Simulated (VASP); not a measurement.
# TmPd3 (Pm-3m) in VASP: further runs

The runs below take TmPd3 through single point, with PBE.

Everything below comes from runs of VASP 6.6.1. Logs are shortened: lines on timing, memory, paths and dates and some standing lists are left out, and cuts for length are marked.

### 1 The crystal as given

Symmetry: Pm-3m, No. 221, cubic system. The conventional cell has a = 4.005 Å, b = 4.005 Å, c = 4.005 Å, α = 90.00°, β = 90.00°, γ = 90.00°. Around Tm (site symmetry m-3m) lie 12 Pd at 2.83 Å. Pd (site symmetry 4/mmm) has 4 Tm at 2.83 Å and 8 Pd at 2.83 Å as nearest neighbours.

### 2 Single point, PBE, collinear spin, typed start

INCAR

```
SYSTEM = TmPd3
  ALGO = Normal
  EDIFF = 1E-7
  ENCUT = 520
  GGA = PE
  ISIF = 2
  ISMEAR = -1
  ISPIN = 2
  LASPH = .TRUE.
  LCHARG = .FALSE.
  LMAXMIX = 6
  LORBIT = 11
  LREAL = .FALSE.
  LWAVE = .FALSE.
  MAGMOM = 1.6 0 0 0
  NBANDS = 38
  NELM = 150
  PREC = Accurate
  SIGMA = 0.1
```

KPOINTS

```
k-points
0
G
  5 5 5
  0 0 0
```

POSCAR

```
TmPd3
1.0
    4.0045023900      0.0000000000      0.0000000000
    0.0000000000      4.0045023900      0.0000000000
    0.0000000000      0.0000000000      4.0045023900
Tm Pd
1 3
Direct
    0.0000000000      0.0000000000      0.0000000000
    0.0000000000      0.5000000000      0.5000000000
    0.5000000000      0.0000000000      0.5000000000
    0.5000000000      0.5000000000      0.0000000000
```

Potentials or basis: VASP PAW PBE potentials, release 64 (Tm, Pd).

Started as:

```sh
$ cat potpaw_PBE.64/Tm/POTCAR potpaw_PBE.64/Pd/POTCAR > POTCAR
$ mpirun -np 1 vasp_std > vasp.out
```

OUTCAR:

```text
SYSTEM = TmPd3
   EDIFF = 1E-7
   ENCUT = 520
   GGA = PE
   ISIF = 2
   ISMEAR = -1
   ISPIN = 2
   LASPH = .TRUE.
   LORBIT = 11
   LREAL = .FALSE.
   NELM = 150
   PREC = Accurate

 ion  position               nearest neighbor table
   1  0.000  0.000  0.000-   2 2.83   3 2.83   4 2.83   2 2.83   3 2.83   2 2.83   4 2.83   2 2.83
                             3 2.83   4 2.83   3 2.83   4 2.83
   2  0.000  0.500  0.500-   1 2.83   3 2.83   4 2.83   1 2.83   4 2.83   1 2.83   3 2.83   1 2.83
                             3 2.83   4 2.83   4 2.83   3 2.83
   3  0.500  0.000  0.500-   1 2.83   2 2.83   4 2.83   1 2.83   4 2.83   2 2.83   4 2.83   4 2.83
                             1 2.83   2 2.83   1 2.83   2 2.83
   4  0.500  0.500  0.000-   1 2.83   2 2.83   3 2.83   2 2.83   3 2.83   1 2.83   3 2.83   3 2.83
                             1 2.83   2 2.83   2 2.83   1 2.83

  LATTYP: Found a simple cubic cell.
 ALAT       =     4.0045023900

  Lattice vectors:

 A1 = (   4.0045023900,   0.0000000000,   0.0000000000)
 A2 = (   0.0000000000,   4.0045023900,   0.0000000000)
 A3 = (   0.0000000000,   0.0000000000,   4.0045023900)

Analysis of symmetry for initial positions (statically):
=====================================================================
 Subroutine PRICEL returns:
 Original cell was already a primitive cell.

 Routine SETGRP: Setting up the symmetry group for a
 simple cubic supercell.

 Subroutine GETGRP returns: Found 48 space group operations
 (whereof 48 operations were pure point group operations)
 out of a pool of 48 trial point group operations.

The static configuration has the point symmetry O_h .

Analysis of symmetry for dynamics (positions and initial velocities):
=====================================================================
 Subroutine PRICEL returns:
 Original cell was already a primitive cell.

 Routine SETGRP: Setting up the symmetry group for a
 simple cubic supercell.

 Subroutine GETGRP returns: Found 48 space group operations
 (whereof 48 operations were pure point group operations)
 out of a pool of 48 trial point group operations.

The dynamic configuration has the point symmetry O_h .

Analysis of structural, dynamic, and magnetic symmetry:
=====================================================================
 Subroutine PRICEL returns:
 Original cell was already a primitive cell.

 Routine SETGRP: Setting up the symmetry group for a
 simple cubic supercell.

 Subroutine GETGRP returns: Found 48 space group operations
 (whereof 48 operations were pure point group operations)
 out of a pool of 48 trial point group operations.

The overall configuration has the point symmetry O_h .

 Subroutine INISYM returns: Found 48 space group operations
 (whereof 48 operations are pure point group operations),
 and found     1 'primitive' translations

----------------------------------------------------------------------------------------

                                     Primitive cell

  volume of cell :      64.2164

  direct lattice vectors                    reciprocal lattice vectors
     4.004502390  0.000000000  0.000000000     0.249718917  0.000000000  0.000000000
     0.000000000  4.004502390  0.000000000     0.000000000  0.249718917  0.000000000
     0.000000000  0.000000000  4.004502390     0.000000000  0.000000000  0.249718917

  length of vectors
     4.004502390  4.004502390  4.004502390     0.249718917  0.249718917  0.249718917

  position of ions in fractional coordinates (direct lattice)
     0.000000000  0.000000000  0.000000000
     0.000000000  0.500000000  0.500000000
     0.500000000  0.000000000  0.500000000
     0.500000000  0.500000000  0.000000000

  ion indices of the primitive-cell ions
   primitive index   ion index
                 1           1
                 2           2
                 3           3
                 4           4

----------------------------------------------------------------------------------------

 KPOINTS: k-points

Automatic generation of k-mesh.
 Grid dimensions read from file:
 generate k-points for:    5    5    5

 Generating k-lattice:

  Cartesian coordinates                     Fractional coordinates (reciprocal lattice)
     0.049943783  0.000000000  0.000000000     0.200000000  0.000000000  0.000000000
     0.000000000  0.049943783  0.000000000     0.000000000  0.200000000  0.000000000
     0.000000000  0.000000000  0.049943783     0.000000000  0.000000000  0.200000000

  Length of vectors
     0.049943783  0.049943783  0.049943783

  Shift w.r.t. Gamma in fractional coordinates (k-lattice)
     0.000000000  0.000000000  0.000000000

 Subroutine IBZKPT returns following result:
 ===========================================

 Found     10 irreducible k-points:

 Following reciprocal coordinates:
            Coordinates               Weight
  0.000000  0.000000  0.000000      1.000000
  0.200000  0.000000  0.000000      6.000000
  0.400000  0.000000  0.000000      6.000000
  0.200000  0.200000  0.000000     12.000000
  0.400000  0.200000  0.000000     24.000000
  0.400000  0.400000  0.000000     12.000000
  0.200000  0.200000  0.200000      8.000000
  0.400000  0.200000  0.200000     24.000000
  0.400000  0.400000  0.200000     24.000000
  0.400000  0.400000  0.400000      8.000000
   k-points           NKPTS =     10   k-points in BZ     NKDIM =     10   number of bands    NBANDS=     38
   number of dos      NEDOS =    301   number of ions     NIONS =      4
   total plane-waves  NPLWV =  27000
   dimension x,y,z NGX =    30 NGY =   30 NGZ =   30
   dimension x,y,z NGXF=    60 NGYF=   60 NGZF=   60
   ions per type =               1   3
   NGX,Y,Z   is equivalent  to a cutoff of  12.45, 12.45, 12.45 a.u.
   NGXF,Y,Z  is equivalent  to a cutoff of  24.91, 24.91, 24.91 a.u.
 SYSTEM =  TmPd3
   PREC   = accura    normal or accurate (medium, high low for compatibility)
   ISTART =      0    job   : 0-new  1-cont  2-samecut
   ICHARG =      2    charge: 1-file 2-atom 10-const
   ISPIN  =      2    spin polarized calculation?
   LNONCOLLINEAR =      F non collinear calculations
   LSORBIT =      F    spin-orbit coupling
   LASPH  =      T    aspherical Exc in radial PAW
   ENCUT  =  520.0 eV  38.22 Ry    6.18 a.u.   7.45  7.45  7.45*2*pi/ulx,y,z
   NELM   =    150;   NELMIN=  2; NELMDL= -5     # of ELM steps
   EDIFF  = 0.1E-06   stopping-criterion for ELM
   LREAL  =      F    real-space projection
   EDIFFG = 0.1E-05   stopping-criterion for IOM
   NSW    =      0    number of steps for IOM
   IBRION =     -1    ionic relax: 0-MD 1-quasi-New 2-CG
   NFREE  =      0    steps in history (QN), initial steepest desc. (CG)
   ISIF   =      2    stress and relaxation
   ISYM   =      2    0-nonsym 1-usesym 2-fastsym
   POTIM  = 0.5000    time-step for ionic-motion
   TEBEG  =    0.0;   TEEND  =   0.0 temperature during run
   PSTRESS=    0.0 pullay stress
   NELECT =      53.0000    total number of electrons
   NUPDOWN=      -1.0000    fix difference up-down
   EMIN   =  10.00;   EMAX   =-10.00  energy-range for DOS
   EFERMI =   0.00;   METHOD = LEGACY
   ISMEAR =    -1;   SIGMA  =   0.10  broadening in eV -4-tet -1-fermi 0-gaus
   EFERMI_NEDOS =   21; number of points for ismear=-14 and -15
   IALGO  =     38    algorithm
   IMIX   =      4    mixing-type and parameters
     AMIX     =   0.40;   BMIX     =  1.00
     AMIX_MAG =   1.60;   BMIX_MAG =  1.00
  volume/ion in A,a.u.               =      16.05       108.34
  Fermi-wavevector in a.u.,A,eV,Ry     =   1.535624  2.901909 32.084458  2.358141
  Thomas-Fermi vector in A             =   2.642387
   LORBIT       =     11    0 simple, 1 ext, 2 COOP (PROOUT), +10 PAW based schemes
   GGA     = PE    functional components
   LHFCALC =     F    Hartree Fock is set to
   AEXX    =    0.0000 exact exchange contribution
   IVDW    =     0    specifies the selected vdW correction
   LEPSILON=     F    determine dielectric tensor
   LRPA    =     F    only Hartree local field effects (RPA)
 spin polarized calculation
  energy-cutoff  :      520.00
  volume of cell :       64.22
 maximum number of plane-waves:      1749
 NGX is ok and might be reduce to    30
   NGX = 15   NGY = 15   NGZ = 15

 number of electron      52.9999988 magnetization       1.8285329

 Free energy of the ion-electron system (eV)
  ---------------------------------------------------
  ext. energy  EPLUGINS =         0.00000000
  ---------------------------------------------------
  free energy    TOTEN  =       -22.40325716 eV

  energy without entropy =      -22.11307333  energy(sigma->0) =      -22.25816524

 E-fermi :   7.8411     XC(G=0): -12.9386

 val. band max:        7.8405941880   @ k =   0.2000   0.0000   0.0000
 cond. band min:       7.8445020324   @ k =   0.2000   0.2000   0.0000
 fundamental gap:      0.0039078443
 Fermi energy:         7.8411309052

 spin component 1

 k-point     1 :       0.0000    0.0000    0.0000
  band No.  band energies     occupation
      1     -42.2911      1.00000
      2     -15.3813      1.00000
      3     -15.3813      1.00000
      4     -15.3813      1.00000
      5       1.2004      1.00000
      6       2.9287      1.00000
[... 30 lines left out ...]
     37      19.4687      0.00000
     38      19.4687      0.00000

 k-point     2 :       0.2000    0.0000    0.0000
  band No.  band energies     occupation
      1     -42.2898      1.00000
      2     -15.4305      1.00000
      3     -15.3867      1.00000
      4     -15.3867      1.00000
      5       1.7181      1.00000
      6       3.1727      1.00000
[... 30 lines left out ...]
     37      20.1103      0.00000
     38      20.3342      0.00000
[... 285 lines left out ...]
     37      19.3638      0.00000
     38      19.7638      0.00000

 k-point    10 :       0.4000    0.4000    0.4000
  band No.  band energies     occupation
      1     -42.2851      1.00000
      2     -15.4652      1.00000
      3     -15.4536      1.00000
      4     -15.4536      1.00000
      5       3.1534      1.00000
      6       3.3412      1.00000
[... 30 lines left out ...]
     37      19.3686      0.00000
     38      19.3686      0.00000
 Fermi energy:         7.8411309052

 spin component 2

 k-point     1 :       0.0000    0.0000    0.0000
  band No.  band energies     occupation
      1     -41.5828      1.00000
      2     -14.8964      1.00000
      3     -14.8964      1.00000
      4     -14.8964      1.00000
      5       1.2387      1.00000
      6       2.9577      1.00000
[... 30 lines left out ...]
     37      19.5401      0.00000
     38      19.5402      0.00000

 k-point     2 :       0.2000    0.0000    0.0000
  band No.  band energies     occupation
      1     -41.5814      1.00000
      2     -14.9494      1.00000
      3     -14.9023      1.00000
      4     -14.9023      1.00000
      5       1.7592      1.00000
      6       3.2084      1.00000
[... 30 lines left out ...]
     37      20.2041      0.00000
     38      20.4287      0.00000
[... 285 lines left out ...]
     37      19.4764      0.00000
     38      19.8916      0.00000

 k-point    10 :       0.4000    0.4000    0.4000
  band No.  band energies     occupation
      1     -41.5763      1.00000
      2     -14.9864      1.00000
      3     -14.9739      1.00000
      4     -14.9739      1.00000
      5       3.1917      1.00000
      6       3.3776      1.00000
[... 30 lines left out ...]
     37      19.5414      0.00000
     38      19.5414      0.00000

------------------------ aborting loop because EDIFF is reached ----------------------------------------

  FORCE on cell =-STRESS in cart. coord.  units (eV):
  Direction    XX          YY          ZZ          XY          YZ          ZX
  --------------------------------------------------------------------------------------
  -------------------------------------------------------------------------------------
  Total        5.0869985      5.0869985      5.0869985      0.0000000     -0.0000000     -0.0000000
  in kB      126.9189653    126.9189653    126.9189653      0.0000000     -0.0000000     -0.0000000
  external PRESSURE =     126.9189653 kB  Pullay stress =       0.0000000 kB

 VOLUME and BASIS-vectors are now :
 -----------------------------------------------------------------------------
  energy-cutoff  :      520.00
  volume of cell :       64.22
      direct lattice vectors                 reciprocal lattice vectors
     4.004502390  0.000000000  0.000000000     0.249718917  0.000000000  0.000000000
     0.000000000  4.004502390  0.000000000     0.000000000  0.249718917  0.000000000
     0.000000000  0.000000000  4.004502390     0.000000000  0.000000000  0.249718917

 POSITION                                       TOTAL-FORCE (eV/Angst)
 -----------------------------------------------------------------------------------
      0.00000      0.00000      0.00000         0.000000      0.000000      0.000000
      0.00000      2.00225      2.00225         0.000000      0.000000      0.000000
      2.00225      0.00000      2.00225         0.000000      0.000000      0.000000
      2.00225      2.00225      0.00000         0.000000      0.000000      0.000000
 -----------------------------------------------------------------------------------
    total drift:                                0.000000      0.000000     -0.000000

  FREE ENERGIE OF THE ION-ELECTRON SYSTEM (eV)
  ---------------------------------------------------
  free  energy   TOTEN  =       -22.4032571569 eV

  energy  without entropy=      -22.1130733252  energy(sigma->0) =      -22.25816524

 total charge

# of ion       s       p       d       f       tot
--------------------------------------------------
    1        2.202   6.049   0.644  12.314  21.209
    2        0.536   0.430   8.587   0.000   9.553
    3        0.536   0.430   8.587   0.000   9.553
    4        0.536   0.430   8.587   0.000   9.553
--------------------------------------------------
tot          3.809   7.340  26.406  12.314  49.869

 magnetization (x)

# of ion       s       p       d       f       tot
--------------------------------------------------
    1        0.005  -0.017   0.010   1.619   1.617
    2        0.002   0.003   0.056   0.000   0.061
    3        0.002   0.003   0.056   0.000   0.061
    4        0.002   0.003   0.056   0.000   0.061
--------------------------------------------------
tot          0.011  -0.007   0.178   1.619   1.800
```

Run time: 73 s. Hardware: 1 thread of AMD EPYC 9R45 (Zen 5), shared host; peak memory 0.19 GiB.

What came out:

```yaml
Free_energy: -22.4033 eV
Pressure: 12.7 GPa
Band_gap_on_the_k_mesh: none (metal or under the smearing width)
Net_moment: 1.83 μB per cell
Site_moments: Tm +1.62; Pd +0.06 μB
Valence_electrons_inside_the_program's_atomic_spheres: Tm 21.21; Pd 9.55
```

Levels at points of the mesh, in eV from the Fermi level:
Spin up:
| k point | band 24 | band 25 | band 26 | band 27 | band 28 | band 29 | band 30 | band 31 |
| --- | --- | --- | --- | --- | --- | --- | --- | --- |
| (0.00, 0.00, 0.00) | -0.40 | 0.05 | 0.05 | 0.05 | 3.97 | 3.97 | 3.97 | 4.50 |
Spin down:
```csv
k point,band 22,band 23,band 24,band 25,band 26,band 27,band 28,band 29
"(0.00, 0.00, 0.00)",-0.10,-0.10,-0.10,0.09,0.09,0.09,4.04,4.04
```

Caveat: the magnetic or orbital state may not be the lowest; spin-orbit coupling is left out, which moves the levels of the heavy elements; without U or exact exchange the f levels are misplaced, which can shift volumes. The state reached can hang on the start; a lower one may exist.

(Continued in part 2 of 2.)
